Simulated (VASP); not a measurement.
## A vacancy on the Pt site in a supercell of InPt3 (Yixunite)

How easily does a vacancy on the Pt site form in InPt3 (Yixunite)? The host is relaxed first, then a supercell is run with and without the defect. The start is a cell from a database of measured crystal structures.

Method: PBEsol; plane waves and PAW (Pt, In), in the first sound run; inputs show where later runs differ, in VASP 6.6.1.

Report form: the programs' logs are mostly left out.

**1. The host crystal**

Symmetry: Pm-3m, No. 221, cubic system. The conventional cell has a = 3.988 Å, b = 3.988 Å, c = 3.988 Å, α = 90.00°, β = 90.00°, γ = 90.00°. Nearest to Pt lie 8 Pt at 2.82 Å and 4 In at 2.82 Å. Nearest to In lie 12 Pt at 2.82 Å. Farther neighbours are not listed.

Structure file:

```cif
data_structure
_symmetry_space_group_name_H-M 'P 1'
_symmetry_Int_Tables_number 1
_cell_length_a 3.9880
_cell_length_b 3.9880
_cell_length_c 3.9880
_cell_angle_alpha 90.000
_cell_angle_beta 90.000
_cell_angle_gamma 90.000
_cell_volume 63.43
loop_
_atom_site_label
_atom_site_type_symbol
_atom_site_fract_x
_atom_site_fract_y
_atom_site_fract_z
_atom_site_occupancy
Pt1 Pt 0.50000 0.00000 0.50000 1
Pt2 Pt 0.00000 0.50000 0.50000 1
Pt3 Pt 0.50000 0.50000 0.00000 1
In4 In 0.00000 0.00000 0.00000 1
```

**2. Relaxing the host crystal**

The later steps need the crystal at this functional's own lattice; a raised cutoff keeps the stress reliable while the cell changes.

INCAR

```
SYSTEM = InPt3
PREC = Accurate
ENCUT = 350
EDIFF = 1E-06
NELM = 120
ISMEAR = 1
SIGMA = 0.15
LREAL = .FALSE.
ALGO = Normal
GGA = PS
NBANDS = 22
LASPH = .TRUE.
LORBIT = 11
LWAVE = .FALSE.
LCHARG = .FALSE.
IBRION = 2
NSW = 40
ISIF = 3
EDIFFG = -0.02
POTIM = 0.4
```

POSCAR

```
InPt3
1.0
    3.9880000000      0.0000000000      0.0000000000
    0.0000000000      3.9880000000      0.0000000000
    0.0000000000      0.0000000000      3.9880000000
Pt In
3 1
Direct
    0.5000000000      0.0000000000      0.5000000000
    0.0000000000      0.5000000000      0.5000000000
    0.5000000000      0.5000000000      0.0000000000
    0.0000000000      0.0000000000      0.0000000000
```

KPOINTS

```
Automatic mesh
0
Gamma
4 4 4
0 0 0
```

The projector-augmented-wave data sets are Pt and In (PBE family, release 64).

Launch:

```
$ export OMP_NUM_THREADS=5
$ mpirun -np 1 vasp_std
```

The job ended after 33 s (1 × NVIDIA H100 80GB HBM3, 81559 MiB with 1 MPI rank of AMD EPYC 7R13 (Zen 3), card shared with another run, shared host; peak memory 1.6 GiB).

This run has no spin polarisation. Its electron count is odd, so without a moment it is a metal by construction. The k-mesh is coarse for a metal. The PAW data sets were made with PBE, which is usual practice but a small mismatch for other functionals. The data set In keeps the semicore shell frozen, which is cheaper and a little less accurate. The run keeps the 48 symmetry operations of its start, so it cannot find a distortion of lower symmetry.

Little changed from the start: no atom moved by 0.005 Å and no cell edge by 0.1 %.

This step gave:

```
electronic cycles       : 24
electrons               : 33
free energy (TOTEN)     : -25.51 eV
energy at zero smearing : -25.52 eV
Fermi energy            : 9.894 eV
metallic                : yes
```

The run ended after 3 ionic steps, 0.000 eV below its first step, once forces and stress met EDIFFG = -0.02.

**3. The supercell without the defect**

System of this step: InPt3 (Yixunite). The cell holds 64 atoms: 48 Pt and 16 In. Its edges and angles: a = 11.288 Å, b = 11.288 Å, c = 11.288 Å, α = 60.0°, β = 60.0°, γ = 60.0°. It derives from InPt3 (Yixunite).

The same cell, mesh and cutoff without the defect give the energy to subtract and, in a gapped host, the band edges to count from, so that most errors cancel.

INCAR

```
SYSTEM = InPt3
PREC = Normal
ENCUT = 300
EDIFF = 1E-05
NELM = 120
ISMEAR = 1
SIGMA = 0.2
LREAL = Auto
ALGO = Fast
GGA = PS
NBANDS = 308
LASPH = .TRUE.
LORBIT = 11
LWAVE = .FALSE.
LCHARG = .FALSE.
```

POSCAR

```
InPt3
1.0
    0.0000000000      7.9821166588      7.9821166588
    7.9821166588      0.0000000000      7.9821166588
    7.9821166588      7.9821166588      0.0000000000
Pt In
48 16
Direct
    0.0000000000      0.2500000000      0.0000000000
    0.5000000000      0.2500000000      0.0000000000
    0.0000000000      0.7500000000      0.0000000000
    0.0000000000      0.2500000000      0.5000000000
    0.2500000000      0.5000000000      0.2500000000
    0.5000000000      0.7500000000      0.0000000000
    0.5000000000      0.2500000000      0.5000000000
    0.7500000000      0.5000000000      0.2500000000
    0.0000000000      0.7500000000      0.5000000000
    0.2500000000      0.0000000000      0.2500000000
    0.2500000000      0.5000000000      0.7500000000
    0.5000000000      0.7500000000      0.5000000000
    0.7500000000      0.0000000000      0.2500000000
    0.7500000000      0.5000000000      0.7500000000
    0.2500000000      0.0000000000      0.7500000000
    0.7500000000      0.0000000000      0.7500000000
    0.2500000000      0.0000000000      0.0000000000
    0.7500000000      0.0000000000      0.0000000000
    0.2500000000      0.5000000000      0.0000000000
    0.2500000000      0.0000000000      0.5000000000
    0.5000000000      0.2500000000      0.2500000000
    0.7500000000      0.5000000000      0.0000000000
    0.7500000000      0.0000000000      0.5000000000
    0.0000000000      0.2500000000      0.2500000000
    0.2500000000      0.5000000000      0.5000000000
    0.5000000000      0.7500000000      0.2500000000
    0.5000000000      0.2500000000      0.7500000000
    0.7500000000      0.5000000000      0.5000000000
    0.0000000000      0.7500000000      0.2500000000
    0.0000000000      0.2500000000      0.7500000000
    0.5000000000      0.7500000000      0.7500000000
    0.0000000000      0.7500000000      0.7500000000
    0.0000000000      0.0000000000      0.2500000000
    0.5000000000      0.0000000000      0.2500000000
    0.0000000000      0.5000000000      0.2500000000
    0.0000000000      0.0000000000      0.7500000000
    0.2500000000      0.2500000000      0.5000000000
    0.5000000000      0.5000000000      0.2500000000
    0.5000000000      0.0000000000      0.7500000000
    0.7500000000      0.2500000000      0.5000000000
    0.0000000000      0.5000000000      0.7500000000
    0.2500000000      0.7500000000      0.5000000000
    0.2500000000      0.2500000000      0.0000000000
    0.5000000000      0.5000000000      0.7500000000
    0.7500000000      0.7500000000      0.5000000000
    0.7500000000      0.2500000000      0.0000000000
    0.2500000000      0.7500000000      0.0000000000
    0.7500000000      0.7500000000      0.0000000000
    0.0000000000      0.0000000000      0.0000000000
    0.5000000000      0.0000000000      0.0000000000
    0.0000000000      0.5000000000      0.0000000000
    0.0000000000      0.0000000000      0.5000000000
    0.2500000000      0.2500000000      0.2500000000
    0.5000000000      0.5000000000      0.0000000000
    0.5000000000      0.0000000000      0.5000000000
    0.7500000000      0.2500000000      0.2500000000
    0.0000000000      0.5000000000      0.5000000000
    0.2500000000      0.7500000000      0.2500000000
    0.2500000000      0.2500000000      0.7500000000
    0.5000000000      0.5000000000      0.5000000000
    0.7500000000      0.7500000000      0.2500000000
    0.7500000000      0.2500000000      0.7500000000
    0.2500000000      0.7500000000      0.7500000000
    0.7500000000      0.7500000000      0.7500000000
```

KPOINTS

```
Automatic mesh
0
Gamma
3 3 3
0 0 0
```

The job ended after 1.8 min (1 × NVIDIA H100 80GB HBM3, 81559 MiB with 1 MPI rank; peak memory 2 GiB).

Numbers from this step:

```
electronic cycles       : 15
electrons               : 528
free energy (TOTEN)     : -406.7835 eV
energy at zero smearing : -406.7535 eV
Fermi energy            : 9.949 eV
```

The host is treated as a metal, as its relaxation found a gap under 0.3 eV or none, and only the neutral defect is run.

**4. Reference Pt**

This step: PBEsol; plane waves and PAW (Pt) (VASP 6.6.1).

System of this step: Pt. The structure is cubic, space group Fm-3m (No. 225). Conventional cell: a = 3.920 Å, b = 3.920 Å, c = 3.920 Å, α = 90.00°, β = 90.00°, γ = 90.00°. Nearest to Pt lie 12 Pt at 2.77 Å.

The reference for Pt is its crystal, relaxed at the cutoff of the large cell.

INCAR

```
SYSTEM = Pt
PREC = Normal
ENCUT = 300
EDIFF = 1E-05
NELM = 120
ISMEAR = 1
SIGMA = 0.1
LREAL = Auto
ALGO = Fast
GGA = PS
NBANDS = 11
LASPH = .TRUE.
LORBIT = 11
LWAVE = .FALSE.
LCHARG = .FALSE.
IBRION = 2
NSW = 25
ISIF = 3
EDIFFG = -0.02
POTIM = 0.4
```

POSCAR

```
Pt
1.0
    0.0000000000      1.9600000000      1.9600000000
    1.9600000000      0.0000000000      1.9600000000
    1.9600000000      1.9600000000      0.0000000000
Pt
1
Direct
    0.0000000000      0.0000000000      0.0000000000
```

KPOINTS

```
Automatic mesh
0
Gamma
12 12 12
0 0 0
```

The projector-augmented-wave data sets are Pt (PBE family, release 64).

Elapsed: 96 s, on 1 × NVIDIA H100 80GB HBM3, 81559 MiB with 1 MPI rank; peak memory 1.6 GiB.

Relaxation path:

```tsv
step	energy less that of the first step (eV)	largest force (eV/Å)	pressure (GPa)	volume (Å³)
1	0.0000	0.0000	-1.30	15.06
2	0.0010	0.0000	2.67	14.85
3	-0.0002	0.0000	-0.01	14.99
```

```tsv
conventional cell, symmetrised	before	after	change
a (Å)	3.920	3.914	-0.1 %
b (Å)	3.920	3.914	-0.1 %
c (Å)	3.920	3.914	-0.1 %
volume (Å³/atom)	15.06	14.99	-0.4 %
```

The relaxed structure:

```xyz
1
Lattice="0.0000 1.9571 1.9571 1.9571 0.0000 1.9571 1.9571 1.9571 0.0000" Properties=species:S:1:pos:R:3 pbc="T T T"
Pt    0.0000    0.0000    0.0000
```

Numbers from this step:

```yaml
electronic_cycles: 21
electrons: 10
free_energy_toten: -6.972 eV
energy_at_zero_smearing: -6.972 eV
fermi_energy: 11.24 eV
```

The run ended after 3 ionic steps, 0.000 eV below its first step, once forces and stress met EDIFFG = -0.02.

Energy at zero smearing: -6.97150 eV.

**5. Reference In**

This step: PBEsol; plane waves and PAW (In) (VASP 6.6.1).

System of this step: In. It takes space group I4/mmm (No. 139, tetragonal). Conventional cell: a = 3.246 Å, b = 3.246 Å, c = 4.939 Å, α = 90.00°, β = 90.00°, γ = 90.00°. In has 12 In at 3.25 to 3.37 Å nearest.

In is not exchanged here; its energy serves the host's formation enthalpy.

INCAR, as its differences from that of step 4:

```diff
@@ -1,2 +1,2 @@
-SYSTEM = Pt
+SYSTEM = In
 PREC = Normal
@@ -10,4 +10,3 @@
 GGA = PS
-NBANDS = 11
-LASPH = .TRUE.
+NBANDS = 7
 LORBIT = 11
```

POSCAR

```
In
1.0
   -1.6228100628      1.6228100628      2.4694200000
    1.6228100628     -1.6228100628      2.4694200000
    1.6228100628      1.6228100628     -2.4694200000
In
1
Direct
    0.0000000000      0.0000000000      0.0000000000
```

KPOINTS

```
Automatic mesh
0
Gamma
11 11 11
0 0 0
```

The projector-augmented-wave data sets are In (PBE family, release 64).

Run time: 52 s. Hardware: 1 × NVIDIA H100 80GB HBM3, 81559 MiB with 1 MPI rank; peak memory 1.6 GiB.

The run keeps the 16 symmetry operations of its start, so it cannot find a distortion of lower symmetry.

The steps of the relaxation:

```tsv
step	energy less that of the first step (eV)	largest force (eV/Å)	pressure (GPa)	volume (Å³)
1	0.0000	0.0000	-0.43	26.01
2	-0.0005	0.0000	-0.06	25.80
3	-0.0006	0.0000	0.08	25.71
4	-0.0006	0.0000	0.11	25.68
5	-0.0009	0.0000	0.11	25.67
6	-0.0018	0.0000	0.14	25.65
7	-0.0019	0.0000	0.16	25.64
8	-0.0019	0.0000	-0.07	25.79
```

```tsv
conventional cell, symmetrised	before	after	change
a (Å)	3.246	3.270	+0.7 %
b (Å)	3.246	3.270	+0.7 %
c (Å)	4.939	4.825	-2.3 %
volume (Å³/atom)	26.01	25.79	-0.8 %
```

The relaxed structure:

```xyz
1
Lattice="-1.6348 1.6348 2.4126 1.6348 -1.6348 2.4126 1.6348 1.6348 -2.4126" Properties=species:S:1:pos:R:3 pbc="T T T"
In    0.0000    0.0000    0.0000
```

This step gave:

```
electronic cycles       : 30
electrons               : 3
free energy (TOTEN)     : -2.971 eV
energy at zero smearing : -2.971 eV
Fermi energy            : 4.966 eV
```

The run ended after 8 ionic steps, 0.002 eV below its first step, once forces and stress met EDIFFG = -0.02.

Energy at zero smearing: -2.97124 eV.

**6. Relaxing the defect**

This step: PBEsol; plane waves and PAW (Pt, In) (VASP 6.6.1).

System of this step: In16Pt47 (Yixunite). The cell holds 63 atoms: 47 Pt and 16 In. Its edges and angles: a = 11.288 Å, b = 11.288 Å, c = 11.288 Å, α = 60.0°, β = 60.0°, γ = 60.0°. It derives from InPt3 (Yixunite). Nearest the centre at fractional (0.000, 0.250, 0.000): Pt29 at 2.82 Å, Pt45 at 2.82 Å, In55 at 2.82 Å, Pt21 at 2.82 Å, In58 at 2.82 Å, Pt23 at 2.82 Å, Pt16 at 2.82 Å, Pt32 at 2.82 Å.

The host is treated as a metal, since its gap is under 0.3 eV or closed. The run keeps 16 symmetry operations, which cuts the number of k-points but bars distortions that break them. The atoms relax at the host's fixed cell.

INCAR

```
SYSTEM = In16Pt47
PREC = Normal
ENCUT = 300
EDIFF = 1E-05
NELM = 120
ISMEAR = 1
SIGMA = 0.2
LREAL = Auto
ALGO = Fast
GGA = PS
NBANDS = 303
LASPH = .TRUE.
LORBIT = 11
LWAVE = .FALSE.
LCHARG = .TRUE.
IBRION = 2
NSW = 50
ISIF = 2
EDIFFG = -0.03
POTIM = 0.4
MAXMIX = 40
ISYM = 2
```

POSCAR

```
In16Pt47
1.0
    0.0000000000      7.9821166588      7.9821166588
    7.9821166588      0.0000000000      7.9821166588
    7.9821166588      7.9821166588      0.0000000000
Pt In
47 16
Direct
    0.5000000000      0.2500000000      0.0000000000
    0.0000000000      0.7500000000      0.0000000000
    0.0000000000      0.2500000000      0.5000000000
    0.2500000000      0.5000000000      0.2500000000
    0.5000000000      0.7500000000      0.0000000000
    0.5000000000      0.2500000000      0.5000000000
    0.7500000000      0.5000000000      0.2500000000
    0.0000000000      0.7500000000      0.5000000000
    0.2500000000      0.0000000000      0.2500000000
    0.2500000000      0.5000000000      0.7500000000
    0.5000000000      0.7500000000      0.5000000000
    0.7500000000      0.0000000000      0.2500000000
    0.7500000000      0.5000000000      0.7500000000
    0.2500000000      0.0000000000      0.7500000000
    0.7500000000      0.0000000000      0.7500000000
    0.2500000000      0.0000000000      0.0000000000
    0.7500000000      0.0000000000      0.0000000000
    0.2500000000      0.5000000000      0.0000000000
    0.2500000000      0.0000000000      0.5000000000
    0.5000000000      0.2500000000      0.2500000000
    0.7500000000      0.5000000000      0.0000000000
    0.7500000000      0.0000000000      0.5000000000
    0.0000000000      0.2500000000      0.2500000000
    0.2500000000      0.5000000000      0.5000000000
    0.5000000000      0.7500000000      0.2500000000
    0.5000000000      0.2500000000      0.7500000000
    0.7500000000      0.5000000000      0.5000000000
    0.0000000000      0.7500000000      0.2500000000
    0.0000000000      0.2500000000      0.7500000000
    0.5000000000      0.7500000000      0.7500000000
    0.0000000000      0.7500000000      0.7500000000
    0.0000000000      0.0000000000      0.2500000000
    0.5000000000      0.0000000000      0.2500000000
    0.0000000000      0.5000000000      0.2500000000
    0.0000000000      0.0000000000      0.7500000000
    0.2500000000      0.2500000000      0.5000000000
    0.5000000000      0.5000000000      0.2500000000
    0.5000000000      0.0000000000      0.7500000000
    0.7500000000      0.2500000000      0.5000000000
    0.0000000000      0.5000000000      0.7500000000
    0.2500000000      0.7500000000      0.5000000000
    0.2500000000      0.2500000000      0.0000000000
    0.5000000000      0.5000000000      0.7500000000
    0.7500000000      0.7500000000      0.5000000000
    0.7500000000      0.2500000000      0.0000000000
    0.2500000000      0.7500000000      0.0000000000
    0.7500000000      0.7500000000      0.0000000000
    0.0000000000      0.0000000000      0.0000000000
    0.5000000000      0.0000000000      0.0000000000
    0.0000000000      0.5000000000      0.0000000000
    0.0000000000      0.0000000000      0.5000000000
    0.2500000000      0.2500000000      0.2500000000
    0.5000000000      0.5000000000      0.0000000000
    0.5000000000      0.0000000000      0.5000000000
    0.7500000000      0.2500000000      0.2500000000
    0.0000000000      0.5000000000      0.5000000000
    0.2500000000      0.7500000000      0.2500000000
    0.2500000000      0.2500000000      0.7500000000
    0.5000000000      0.5000000000      0.5000000000
    0.7500000000      0.7500000000      0.2500000000
    0.7500000000      0.2500000000      0.7500000000
    0.2500000000      0.7500000000      0.7500000000
    0.7500000000      0.7500000000      0.7500000000
```

KPOINTS

```
Automatic mesh
0
Gamma
3 3 3
0 0 0
```

PAW data sets: Pt and In (PBE family, release 64).

The job ended after 14 min (1 × NVIDIA H100 80GB HBM3, 81559 MiB with 1 MPI rank; peak memory 2.2 GiB).

Step by step:

```tsv
step	energy less that of the first step (eV)	largest force (eV/Å)
1	0.0000	0.7676
2	-0.1139	0.5569
3	-0.1887	0.2339
4	-0.1948	0.1436
5	-0.2165	0.0972
6	-0.2214	0.0955
7	-0.2206	0.1422
8	-0.2226	0.1109
9	-0.2375	0.0918
```

The atoms that moved most (Å):

```tsv
atom	dx	dy	dz	length
In48	0.083	0.000	0.083	0.118
In50	-0.083	0.000	-0.083	0.118
In55	-0.083	0.000	0.083	0.118
In58	0.083	0.000	-0.083	0.118
Pt40	0.000	0.004	-0.024	0.024
Pt21	-0.024	0.004	0.000	0.024
Pt23	-0.024	-0.004	0.000	0.024
Pt42	0.000	-0.004	-0.024	0.024
```

The stop cut the electronic loop of the last step short, so that step is set aside; the step before it may be unsound too where the loop had begun to diverge.

The run met its time limit with a largest force of 0.09 eV/Å at its last finished step, short of the threshold. The session accepts it under a looser, picked bar, without proof that a minimum is near.

**7. Putting the energies together**

This step: point defect, PBEsol; plane waves and PAW (VASP 6.6.1).

No new run; the numbers come from the runs before.

Numbers from this step:

```
formation energy of the neutral defect : 1.248 eV
host formation enthalpy                : -0.3841 eV/atom
```

Formation energy:

```tsv
formation energy (eV)	largest move (Å)
1.248	0.1181
```

The formation energy is the energy of the relaxed defect cell less that of the perfect cell, with each removed atom booked to its reference and each added atom taken from it.

References, in eV an atom: Pt -6.972 (crystal Fm-3m) and In -2.971 (crystal I4/mmm). They were run at the supercell's cutoff and functional, without U, and count both elements from their own phases.

**8. What came out**

- formation energy at charge 0: 1.248 eV
- host formation enthalpy: -0.384 eV/atom

In words: A vacancy on the Pt site costs 1.25 eV, with every exchanged atom at the energy of its element. With metallic smearing the value can move by tenths of an eV with the k mesh. The supercell of 64 atoms is small, so interactions between images remain. A relaxation stopped short of its threshold, at a residual force of 0.09 eV/Å, so the energy of that state, where it is used, is an upper bound.

[Lines on the potential files, build, host, timing and source positions are cut from VASP's logs without a mark.]

[Logs are printed without paths, hosts, clocks, repeated set-up lines and the standing remarks that a program may print on its own settings, such as how far it seeks lower states.]

[Hosts, paths, dates, database ids (printed as entryN), source tags and the programs' standing remarks are cut or masked in the printed files.]

[Runs that stopped without an error message from VASP are left out.]

[In band tables of VASP the shares of atoms and orbitals are scaled to a sum of 1 inside the atoms' spheres.]
